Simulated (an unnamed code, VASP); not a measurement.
# SiC (Moissanite 3C): VASP beside the unnamed code, part 2 of 2

Aim: how closely do two programs agree when they are given the same cell, functional and k mesh? The cell is taken from a series of runs on this material, whose earlier steps may have relaxed, scaled, displaced or heated it; both programs get it as it stands.

VASP 6.6.1 and the unnamed code.

So far: The structure; the unnamed code: zone-centre phonons, LDA.

**3. VASP: zone-centre phonons, LDA**

Level of this step: LDA; plane waves and PAW (C, Si) (VASP).

The same cell, functional (in two slightly different forms) and mesh now go to VASP, with its own data sets.

Lines of VASP's logs that name or quote its potential files are left out.

INCAR reads:

```
SYSTEM = SiC
PREC = Accurate
ENCUT = 600
EDIFF = 1E-08
NELM = 120
ISMEAR = 0
SIGMA = 0.01
LREAL = .FALSE.
ALGO = Normal
GGA = CA
NBANDS = 10
LORBIT = 11
LWAVE = .FALSE.
LCHARG = .FALSE.
ISIF = 2
IBRION = 8
LEPSILON = .TRUE.
LASPH = .TRUE.
GGA_COMPAT = .FALSE.
EFERMI = MIDGAP
KPAR = 2
```

POSCAR reads:

```
SiC
1.0
    0.0000000000      2.1861794705      2.1489877316
    2.1861794705      0.0000000000      2.1489877316
    2.1861794705      2.1861794705      0.0000000000
C Si
1 1
Direct
    0.7500000000      0.7500000000      0.7500000000
    0.0000000000      0.0000000000      0.0000000000
```

KPOINTS reads:

```
Automatic mesh
0
Gamma
12 12 12
0 0 0
```

The projector-augmented-wave data sets are C and Si (LDA family, release 64).

Command:

```
$ mpirun -np 2 vasp_std
```

Numbers of over 12 decimals in the logs are rounded to 6 here.

Output:

```text
[banner, memory and clock lines left out]
running    2 mpi-ranks, on    1 nodes
 distrk:  each k-point on    1 cores,    2 groups
 distr:  one band on    1 cores,    1 groups

 POSCAR found type information on POSCAR C Si
 POSCAR found :  2 types and       2 ions
 LDA part: xc-table for (Slater(with rela. corr.)+CA(PZ))
 , standard interpolation
 POSCAR, INCAR and KPOINTS ok, starting setup
 FFT: planning ... GRIDC
 FFT: planning ... GRID_SOFT
 FFT: planning ... GRID
 WAVECAR not read
 entering main loop
       N       E                     dE             d eps       ncg     rms          rms(c)
DAV:   1     0.389684325814E+01    0.38968E+01   -0.43696E+03  3404   0.761E+02
DAV:   2    -0.180370251676E+02   -0.21934E+02   -0.20732E+02  4352   0.119E+02
DAV:   3    -0.186922450633E+02   -0.65522E+00   -0.65392E+00  3834   0.182E+01
DAV:   4    -0.186950557933E+02   -0.28107E-02   -0.28105E-02  3876   0.151E+00
DAV:   5    -0.186950690109E+02   -0.13218E-04   -0.13217E-04  3796   0.913E-02    0.913E+00
DAV:   6    -0.167322616635E+02    0.19628E+01   -0.75157E+00  3410   0.131E+01    0.401E+00
DAV:   7    -0.166608412444E+02    0.71420E-01   -0.37691E-01  3826   0.385E+00    0.179E+00
DAV:   8    -0.166402830398E+02    0.20558E-01   -0.26973E-02  3470   0.106E+00    0.177E-01
DAV:   9    -0.166399121592E+02    0.37088E-03   -0.18319E-03  4002   0.249E-01    0.947E-02
DAV:  10    -0.166399274296E+02   -0.15270E-04   -0.11638E-04  3454   0.720E-02    0.317E-02
DAV:  11    -0.166399278036E+02   -0.37393E-06   -0.34770E-06  3884   0.125E-02    0.130E-02
DAV:  12    -0.166399275747E+02    0.22889E-06   -0.67090E-07  3394   0.427E-03    0.665E-04
DAV:  13    -0.166399275739E+02    0.82719E-09   -0.29247E-08  3610   0.113E-03
   1 F= -.16639928E+02 E0= -.16639928E+02  d E =0.000000E+00
 Linear response reoptimize wavefunctions to high precision
DAV:   1    -0.166399275743E+02   -0.48499E-09   -0.44188E-10  2442   0.149E-04
DAV:   2    -0.166399275743E+02    0.43201E-11   -0.13374E-11  1706   0.322E-05
 Linear response G [H, r] |phi>, progress :
  Direction:   1
       N       E                     dE             d eps       ncg     rms
RMM:   1    -0.381935939196E+02   -0.38194E+02   -0.25861E+01  8446   0.432E+01
RMM:   2    -0.309279561959E+02    0.72656E+01   -0.21935E+00  5217   0.111E+01
RMM:   3    -0.309400394194E+02   -0.12083E-01   -0.27761E-02  5378   0.111E+00
RMM:   4    -0.309396019786E+02    0.43744E-03   -0.53142E-04  5680   0.129E-01
RMM:   5    -0.309395838333E+02    0.18145E-04   -0.31122E-05  5590   0.171E-02
RMM:   6    -0.309395816890E+02    0.21443E-05   -0.37030E-06  5895   0.246E-03
RMM:   7    -0.309395814612E+02    0.22780E-06   -0.49689E-06  5553   0.463E-04
RMM:   8    -0.309395803225E+02    0.11387E-05   -0.49470E-06  4857   0.179E-04
RMM:   9    -0.309395801930E+02    0.12956E-06    0.20960E-06  4029   0.146E-04
RMM:  10    -0.309395802146E+02   -0.21653E-07    0.17839E-05  3625   0.146E-04
RMM:  11    -0.309395801847E+02    0.29942E-07    0.42971E-06  3001   0.148E-04
RMM:  12    -0.309395801603E+02    0.24337E-07    0.81854E-06  2252   0.145E-04
 Linear response G [H, r] |phi>, progress :
  Direction:   2
       N       E                     dE             d eps       ncg     rms
RMM:   1    -0.315317143185E+02   -0.31532E+02    0.11849E+01  8317   0.411E+01
RMM:   2    -0.271471293006E+02    0.43846E+01   -0.18528E+00  5168   0.100E+01
RMM:   3    -0.271480560269E+02   -0.92673E-03   -0.22497E-02  5348   0.998E-01
RMM:   4    -0.271477353367E+02    0.32069E-03   -0.44023E-04  5639   0.116E-01
RMM:   5    -0.271477200709E+02    0.15266E-04   -0.26288E-05  5605   0.155E-02
RMM:   6    -0.271477181704E+02    0.19006E-05   -0.14891E-06  5869   0.227E-03
RMM:   7    -0.271477179400E+02    0.23038E-06    0.11441E-06  5436   0.440E-04
RMM:   8    -0.271477179025E+02    0.37433E-07    0.15989E-06  4761   0.176E-04
RMM:   9    -0.271477179159E+02   -0.13385E-07    0.62407E-07  4065   0.145E-04
RMM:  10    -0.271477179432E+02   -0.27316E-07    0.20623E-06  3710   0.144E-04
RMM:  11    -0.271477179485E+02   -0.52113E-08    0.14535E-05  3030   0.146E-04
RMM:  12    -0.271477179363E+02    0.12140E-07    0.20683E-06  2239   0.142E-04
 Linear response G [H, r] |phi>, progress :
  Direction:   3
       N       E                     dE             d eps       ncg     rms
RMM:   1    -0.348500767736E+02   -0.34850E+02   -0.46704E+00  8245   0.423E+01
RMM:   2    -0.290491315458E+02    0.58009E+01   -0.20868E+00  5167   0.106E+01
RMM:   3    -0.290518568346E+02   -0.27253E-02   -0.24083E-02  5304   0.106E+00
RMM:   4    -0.290515811304E+02    0.27570E-03   -0.36689E-04  5626   0.122E-01
RMM:   5    -0.290515749673E+02    0.61631E-05   -0.14892E-05  5563   0.162E-02
RMM:   6    -0.290515742281E+02    0.73927E-06   -0.14330E-06  5811   0.232E-03
RMM:   7    -0.290515741362E+02    0.91873E-07   -0.85612E-07  5437   0.423E-04
RMM:   8    -0.290515739959E+02    0.14028E-06    0.23687E-06  4719   0.150E-04
[...]
RMM:   5    -0.300992756150E+00   -0.17340E-08   -0.51085E-10  5131   0.255E-04
 change of polarisation eV/A/(eV/A) component  2 :     0.213     0.602    -0.115
 dielectric tensor                  component  2 :     1.874     6.303    -1.009
 Linear response to external field (no local field effect), progress :
  Direction:   3
[...]
Linear response to external field, progress :
  Direction:   3
       N       E                     dE             d eps       ncg     rms          rms(c)
RMM:   1    -0.346044954063E+00   -0.34604E+00   -0.13800E+00 12821   0.253E+00
RMM:   2    -0.354988672407E+00   -0.89437E-02   -0.27314E-03  8937   0.376E-01    0.866E-01
RMM:   3    -0.345197613703E+00    0.97911E-02   -0.49321E-03  8926   0.417E-01    0.503E-01
RMM:   4    -0.354231008717E+00   -0.90334E-02   -0.59792E-03  9003   0.462E-01    0.751E-02
RMM:   5    -0.356293287401E+00   -0.20623E-02   -0.13035E-04  9067   0.843E-02    0.929E-03
RMM:   6    -0.356378209070E+00   -0.84922E-04   -0.12099E-06  9428   0.853E-03    0.464E-03
RMM:   7    -0.356423670097E+00   -0.45461E-04   -0.78364E-08  9333   0.217E-03    0.284E-04
RMM:   8    -0.356427076252E+00   -0.34062E-05   -0.42509E-09  9953   0.408E-04    0.113E-04
RMM:   9    -0.356426257709E+00    0.81854E-06   -0.69853E-10  8232   0.132E-04    0.200E-05
RMM:  10    -0.356426421367E+00   -0.16366E-06   -0.95403E-10  5359   0.313E-05    0.791E-06
 change of polarisation eV/A/(eV/A) component  3 :     0.209     0.072     0.673
 dielectric tensor                  component  3 :     1.845     0.633     6.932
 Linear response DOF=           4
 Linear response progress:
  Degree of freedom:   1/  4
       N       E                     dE             d eps       ncg     rms          rms(c)
RMM:   1    -0.126371194042E+00   -0.12637E+00    0.55041E-02 21140   0.209E+00
RMM:   2    -0.123109426459E+00    0.32618E-02   -0.25093E-03 14564   0.409E-01    0.205E-01
RMM:   3    -0.123140725042E+00   -0.31299E-04   -0.77124E-04 14366   0.173E-01    0.102E-01
RMM:   4    -0.124177730334E+00   -0.10370E-02   -0.59536E-04 14546   0.144E-01    0.186E-02
RMM:   5    -0.124154297639E+00    0.23433E-04   -0.78432E-06 15328   0.212E-02    0.182E-03
RMM:   6    -0.124162408830E+00   -0.81112E-05   -0.10239E-07 15840   0.243E-03    0.884E-04
RMM:   7    -0.124157863831E+00    0.45450E-05   -0.74572E-09 15766   0.497E-04    0.969E-05
RMM:   8    -0.124158618938E+00   -0.75511E-06   -0.12889E-09 16056   0.110E-04    0.281E-05
RMM:   9    -0.124158561490E+00    0.57448E-07   -0.85066E-10 16611   0.314E-05    0.331E-06
RMM:  10    -0.124158577531E+00   -0.16041E-07   -0.18152E-09 16076   0.112E-05    0.192E-06
RMM:  11    -0.124158576764E+00    0.76671E-09   -0.13337E-08 12871   0.856E-06    0.159E-07
 first order change of Fermi-energy   0.47539E-04
 force on displaced ion       1 direction 1 : -19.163  -0.000   0.000
 Born effective charge ion    1 direction 1 :  -2.719   0.000   0.000
 Linear response progress:
  Degree of freedom:   2/  4
       N       E                     dE             d eps       ncg     rms          rms(c)
RMM:   1    -0.126350695566E+00   -0.12635E+00    0.51744E-02 12241   0.207E+00
RMM:   2    -0.123180216929E+00    0.31705E-02   -0.24512E-03  8547   0.404E-01    0.203E-01
RMM:   3    -0.123233509528E+00   -0.53293E-04   -0.74973E-04  8403   0.170E-01    0.100E-01
RMM:   4    -0.124267201624E+00   -0.10337E-02   -0.56745E-04  8482   0.142E-01    0.185E-02
RMM:   5    -0.124250373399E+00    0.16828E-04   -0.79170E-06  8947   0.211E-02    0.173E-03
RMM:   6    -0.124256896666E+00   -0.65233E-05   -0.89502E-08  9250   0.233E-03    0.856E-04
RMM:   7    -0.124252625723E+00    0.42709E-05   -0.55774E-09  9204   0.489E-04    0.951E-05
RMM:   8    -0.124253317185E+00   -0.69146E-06   -0.44359E-10  9367   0.104E-04    0.279E-05
RMM:   9    -0.124253232530E+00    0.84655E-07   -0.36909E-11  9714   0.299E-05    0.324E-06
RMM:  10    -0.124253250719E+00   -0.18189E-07    0.56122E-10  9380   0.969E-06    0.176E-06
RMM:  11    -0.124253249838E+00    0.88059E-09    0.85104E-09  7457   0.732E-06    0.162E-07
 first order change of Fermi-energy   0.78995E-03
 force on displaced ion       1 direction 3 :  -0.000  -0.000 -19.009
 Born effective charge ion    1 direction 3 :   0.000   0.000  -2.684
 Linear response progress:
  Degree of freedom:   3/  4
       N       E                     dE             d eps       ncg     rms          rms(c)
RMM:   1    -0.165744001974E-01   -0.16574E-01   -0.79035E-03 22844   0.879E-01
RMM:   2    -0.143988218587E-01    0.21756E-02   -0.61313E-04 14672   0.196E-01    0.131E-01
RMM:   3    -0.143039498821E-01    0.94872E-04   -0.46538E-05 14971   0.476E-02    0.747E-02
RMM:   4    -0.143713137529E-01   -0.67364E-04   -0.45978E-05 15091   0.465E-02    0.872E-03
RMM:   5    -0.143612466996E-01    0.10067E-04   -0.12290E-06 15360   0.778E-03    0.130E-03
RMM:   6    -0.143590704227E-01    0.21763E-05   -0.83209E-09 15731   0.760E-04    0.634E-04
RMM:   7    -0.143577330178E-01    0.13374E-05   -0.10085E-08 15789   0.242E-04    0.736E-05
RMM:   8    -0.143578065088E-01   -0.73491E-07   -0.90091E-09 16480   0.432E-05    0.193E-05
RMM:   9    -0.143578325984E-01   -0.26090E-07   -0.96629E-09 16293   0.163E-05    0.319E-06
RMM:  10    -0.143578254008E-01    0.71976E-08   -0.52158E-09 15744   0.652E-06    0.108E-06
 first order change of Fermi-energy   0.13398E-04
 force on displaced ion       2 direction 1 : -19.165   0.000   0.000
 Born effective charge ion    2 direction 1 :   2.717   0.000   0.000
 Linear response progress:
  Degree of freedom:   4/  4
       N       E                     dE             d eps       ncg     rms          rms(c)
RMM:   1    -0.161066812619E-01   -0.16107E-01   -0.72350E-03 13116   0.862E-01
RMM:   2    -0.141963540699E-01    0.19103E-02   -0.58495E-04  8608   0.189E-01    0.129E-01
RMM:   3    -0.140940328440E-01    0.10232E-03   -0.42931E-05  8737   0.456E-02    0.735E-02
RMM:   4    -0.141491072899E-01   -0.55074E-04   -0.41935E-05  8830   0.452E-02    0.832E-03
RMM:   5    -0.141388048952E-01    0.10302E-04   -0.12425E-06  8960   0.762E-03    0.128E-03
RMM:   6    -0.141364722917E-01    0.23326E-05   -0.60257E-09  9179   0.761E-04    0.609E-04
RMM:   7    -0.141351205328E-01    0.13518E-05    0.59289E-11  9187   0.236E-04    0.730E-05
RMM:   8    -0.141351961696E-01   -0.75637E-07    0.20345E-10  9636   0.414E-05    0.177E-05
RMM:   9    -0.141352203362E-01   -0.24167E-07   -0.54587E-09  9498   0.155E-05    0.340E-06
RMM:  10    -0.141352129975E-01    0.73387E-08   -0.24037E-09  9173   0.603E-06    0.956E-07
 first order change of Fermi-energy   0.15821E-03
 force on displaced ion       2 direction 3 :   0.000   0.000 -19.009
 Born effective charge ion    2 direction 3 :   0.000   0.000   2.683
 Born effective charges drift removed
 Linear response finished
```

OUTCAR, selected parts (step 3):

```text
ion  position               nearest neighbor table
   1  0.750  0.750  0.750-   2 1.88   2 1.88   2 1.88   2 1.88
   2  0.000  0.000  0.000-   1 1.88   1 1.88   1 1.88   1 1.88

  LATTYP: Found a body centered tetragonal cell.
 ALAT       =     3.0917246570
 C/A-ratio  =     1.3901546677

 Subroutine GETGRP returns: Found  8 space group operations
 (whereof  8 operations were pure point group operations)

The static configuration has the point symmetry D_2d.

 Found    163 irreducible k-points:

   k-points           NKPTS =    163   k-points in BZ     NKDIM =    163   number of bands    NBANDS=     10

   dimension x,y,z NGX =    24 NGY =   24 NGZ =   28
   dimension x,y,z NGXF=    48 NGYF=   48 NGZF=   56

   ENCUT  =  600.0 eV  44.10 Ry    6.64 a.u.   6.12  6.12  6.17*2*pi/ulx,y,z

   NELECT =       8.0000    total number of electrons

 k-points in reciprocal lattice and weights: Automatic mesh
   0.00000000  0.00000000  0.00000000       0.001
   0.08333333 -0.00000000  0.00000000       0.005
   0.16666667  0.00000000  0.00000000       0.005
   0.25000000  0.00000000  0.00000000       0.005
   0.33333333  0.00000000  0.00000000       0.005
   0.41666667  0.00000000  0.00000000       0.005
   0.50000000  0.00000000  0.00000000       0.002
   0.08333333  0.08333333  0.00000000       0.001
   0.16666667  0.08333333  0.00000000       0.005
[...]
-0.33333333  0.16666667  0.50000000       0.002
  -0.25000000  0.25000000  0.50000000       0.001

 average (electrostatic) potential at core
       1 -48.9312       2 -81.8322

  Total       -0.5221417     -0.5221417      0.0300275      0.0000000      0.0000000      0.0000000
  in kB      -40.7252166    -40.7252166      2.3420366      0.0000000      0.0000000      0.0000000
  external PRESSURE =     -26.3694655 kB  Pullay stress =       0.0000000 kB

  energy-cutoff  :      600.00
  volume of cell :       20.54
      direct lattice vectors                 reciprocal lattice vectors
     0.000000000  2.186179470  2.148987732    -0.228709494  0.228709494  0.232667685
     2.186179470  0.000000000  2.148987732     0.228709494 -0.228709494  0.232667685
     2.186179470  2.186179470  0.000000000     0.228709494  0.228709494 -0.232667685

 POSITION                                       TOTAL-FORCE (eV/Angst)
 -----------------------------------------------------------------------------------
      3.27927      3.27927      3.22348         0.000000      0.000000      0.000000
      0.00000      0.00000      0.00000        -0.000000     -0.000000     -0.000000
 -----------------------------------------------------------------------------------
    total drift:                                0.000000      0.000000     -0.000006

 MACROSCOPIC STATIC DIELECTRIC TENSOR (including local field effects in DFT)
 ------------------------------------------------------
           6.998523     0.000000    -0.000000
           0.000000     6.998523    -0.000000
           0.000000     0.000000     6.932261
 ------------------------------------------------------

 PIEZOELECTRIC TENSOR (including local field effects)  for field in x, y, z        (C/m^2)
          XX          YY          ZZ          XY          YZ          ZX
  --------------------------------------------------------------------------------
  x    -0.00000     0.00000     0.00000     0.00000     0.97677     0.00000
  y     0.00000    -0.00000     0.00000     0.00000     0.00000     0.97677
  z     0.00000     0.00000     0.00000     0.99085     0.00000     0.00000

 BORN EFFECTIVE CHARGES (including local field effects) (in |e|, cummulative output)
 ---------------------------------------------------------------------------------
 ion    1
    1    -2.71841     0.00000     0.00000
    2     0.00000    -2.71841     0.00000
    3     0.00000     0.00000    -2.68347
 ion    2
    1     2.71841     0.00000     0.00000
    2     0.00000     2.71841     0.00000
    3     0.00000     0.00000     2.68347

 Eigenvectors and eigenvalues of the dynamical matrix
 ----------------------------------------------------

   1 f  =   23.594555 THz   148.248960 2PiTHz  787.029630 cm-1    97.579194 meV
             X         Y         Z           dx          dy          dz
      3.279269  3.279269  3.223482     0.000000   -0.836908    0.000000
      0.000000  0.000000  0.000000     0.000000    0.547344    0.000000

   2 f  =   23.594555 THz   148.248960 2PiTHz  787.029630 cm-1    97.579194 meV
             X         Y         Z           dx          dy          dz
      3.279269  3.279269  3.223482    -0.836908   -0.000000    0.000000
      0.000000  0.000000  0.000000     0.547344    0.000000    0.000000

   3 f  =   23.499165 THz   147.649608 2PiTHz  783.847768 cm-1    97.184693 meV
             X         Y         Z           dx          dy          dz
      3.279269  3.279269  3.223482     0.000000    0.000000    0.836923
      0.000000  0.000000  0.000000     0.000000    0.000000   -0.547321

   4 f/i=    0.000117 THz     0.000736 2PiTHz    0.003907 cm-1     0.000484 meV
             X         Y         Z           dx          dy          dz
      3.279269  3.279269  3.223482     0.000000    0.000000   -0.547321
      0.000000  0.000000  0.000000     0.000000    0.000000   -0.836923

   5 f/i=    0.000748 THz     0.004700 2PiTHz    0.024952 cm-1     0.003094 meV
             X         Y         Z           dx          dy          dz
      3.279269  3.279269  3.223482     0.087314   -0.540335    0.000000
      0.000000  0.000000  0.000000     0.133506   -0.826191    0.000000

   6 f/i=    0.000748 THz     0.004700 2PiTHz    0.024952 cm-1     0.003094 meV
             X         Y         Z           dx          dy          dz
      3.279269  3.279269  3.223482     0.540335    0.087314    0.000000
      0.000000  0.000000  0.000000     0.826191    0.133506    0.000000

 MACROSCOPIC STATIC DIELECTRIC TENSOR IONIC CONTRIBUTION
 ------------------------------------------------------
           3.396825     0.000000    -0.000000
           0.000000     3.396825     0.000000
          -0.000000     0.000000     3.337078
 ------------------------------------------------------

 ELASTIC MODULI CONTR FROM IONIC RELAXATION (kBar)
 Direction    XX          YY          ZZ          XY          YZ          ZX
 --------------------------------------------------------------------------------
 XX           0.0000      0.0000      0.0000      0.0000      0.0000      0.0000
 YY           0.0000      0.0000      0.0000      0.0000      0.0000      0.0000
 ZZ           0.0000      0.0000      0.0000      0.0000      0.0000      0.0000
 XY           0.0000      0.0000      0.0000   -246.2496      0.0000     -0.0000
 YZ           0.0000      0.0000      0.0000      0.0000   -237.2016      0.0000
 ZX           0.0000      0.0000      0.0000     -0.0000      0.0000   -230.0925
 --------------------------------------------------------------------------------

 PIEZOELECTRIC TENSOR IONIC CONTR  for field in x, y, z        (C/m^2)
          XX          YY          ZZ          XY          YZ          ZX
  --------------------------------------------------------------------------------
  x     0.00000     0.00000     0.00000     0.00000    -0.84463     0.00000
  y     0.00000     0.00000     0.00000    -0.00000     0.00000    -0.83188
  z     0.00000     0.00000     0.00000    -0.85299     0.00000    -0.00000
```

**4. Comparison**

Known differences besides the potentials themselves: the two LDA forms differ slightly; fixed occupations in the unnamed code, narrow Gaussian smearing in VASP; VASP's response is taken on the typed mesh, the unnamed code refines its own for the field response alone; the cutoff is 420 eV in the unnamed code and 600 eV in VASP; VASP's log shows a relativistic correction to its local exchange, the unnamed code's none. Total energies have different zeros and are not compared.

The two programs side by side:

| quantity | unnamed code | VASP | difference |
| --- | --- | --- | --- |
| ε∞ xx | 6.98 | 7.00 | -0.27 % |
| ε∞ yy | 6.98 | 7.00 | -0.27 % |
| ε∞ zz | 6.91 | 6.93 | -0.29 % |
| Born charge of C1 (mean of the diagonal) (e) | -2.72 | -2.71 | -0.02 |
| Born charge of Si2 (mean of the diagonal) (e) | 2.72 | 2.71 | +0.02 |
| optical mode 1 (cm⁻¹) | 783.9 | 783.8 | +0.00 % |
| optical mode 2 to 3 (cm⁻¹) | 787.0 | 787.0 | +0.00 % |

Modes are paired by rising frequency, not by their patterns, so a pair may set unlike modes beside each other; they are those without the splitting of longitudinal modes.

**5. Outcome**

| Quantity | Value |
| --- | --- |
| r.m.s. difference of the optical zone-centre modes, each program's sorted by frequency (zone-centre phonons, LDA) | 0.013 cm⁻¹ |

**Reading.** The r.m.s. difference of the optical zone-centre modes, each program's sorted by frequency is 0.013 cm⁻¹ (zone-centre phonons, LDA). How closely two codes agree says nothing of how well the functional describes the real material.

[Lines on the potential files, build, host, timing and source positions are cut from VASP's logs without a mark.]

[Logs are printed without paths, hosts, clocks, repeated set-up lines and the standing remarks that a program may print on its own settings, such as how far it seeks lower states.]

[Hosts, paths, dates, database ids (printed as entryN), source tags and the programs' standing remarks are cut or masked in the printed files.]

[VASP runs that did not converge can be left out without a line of their own.]
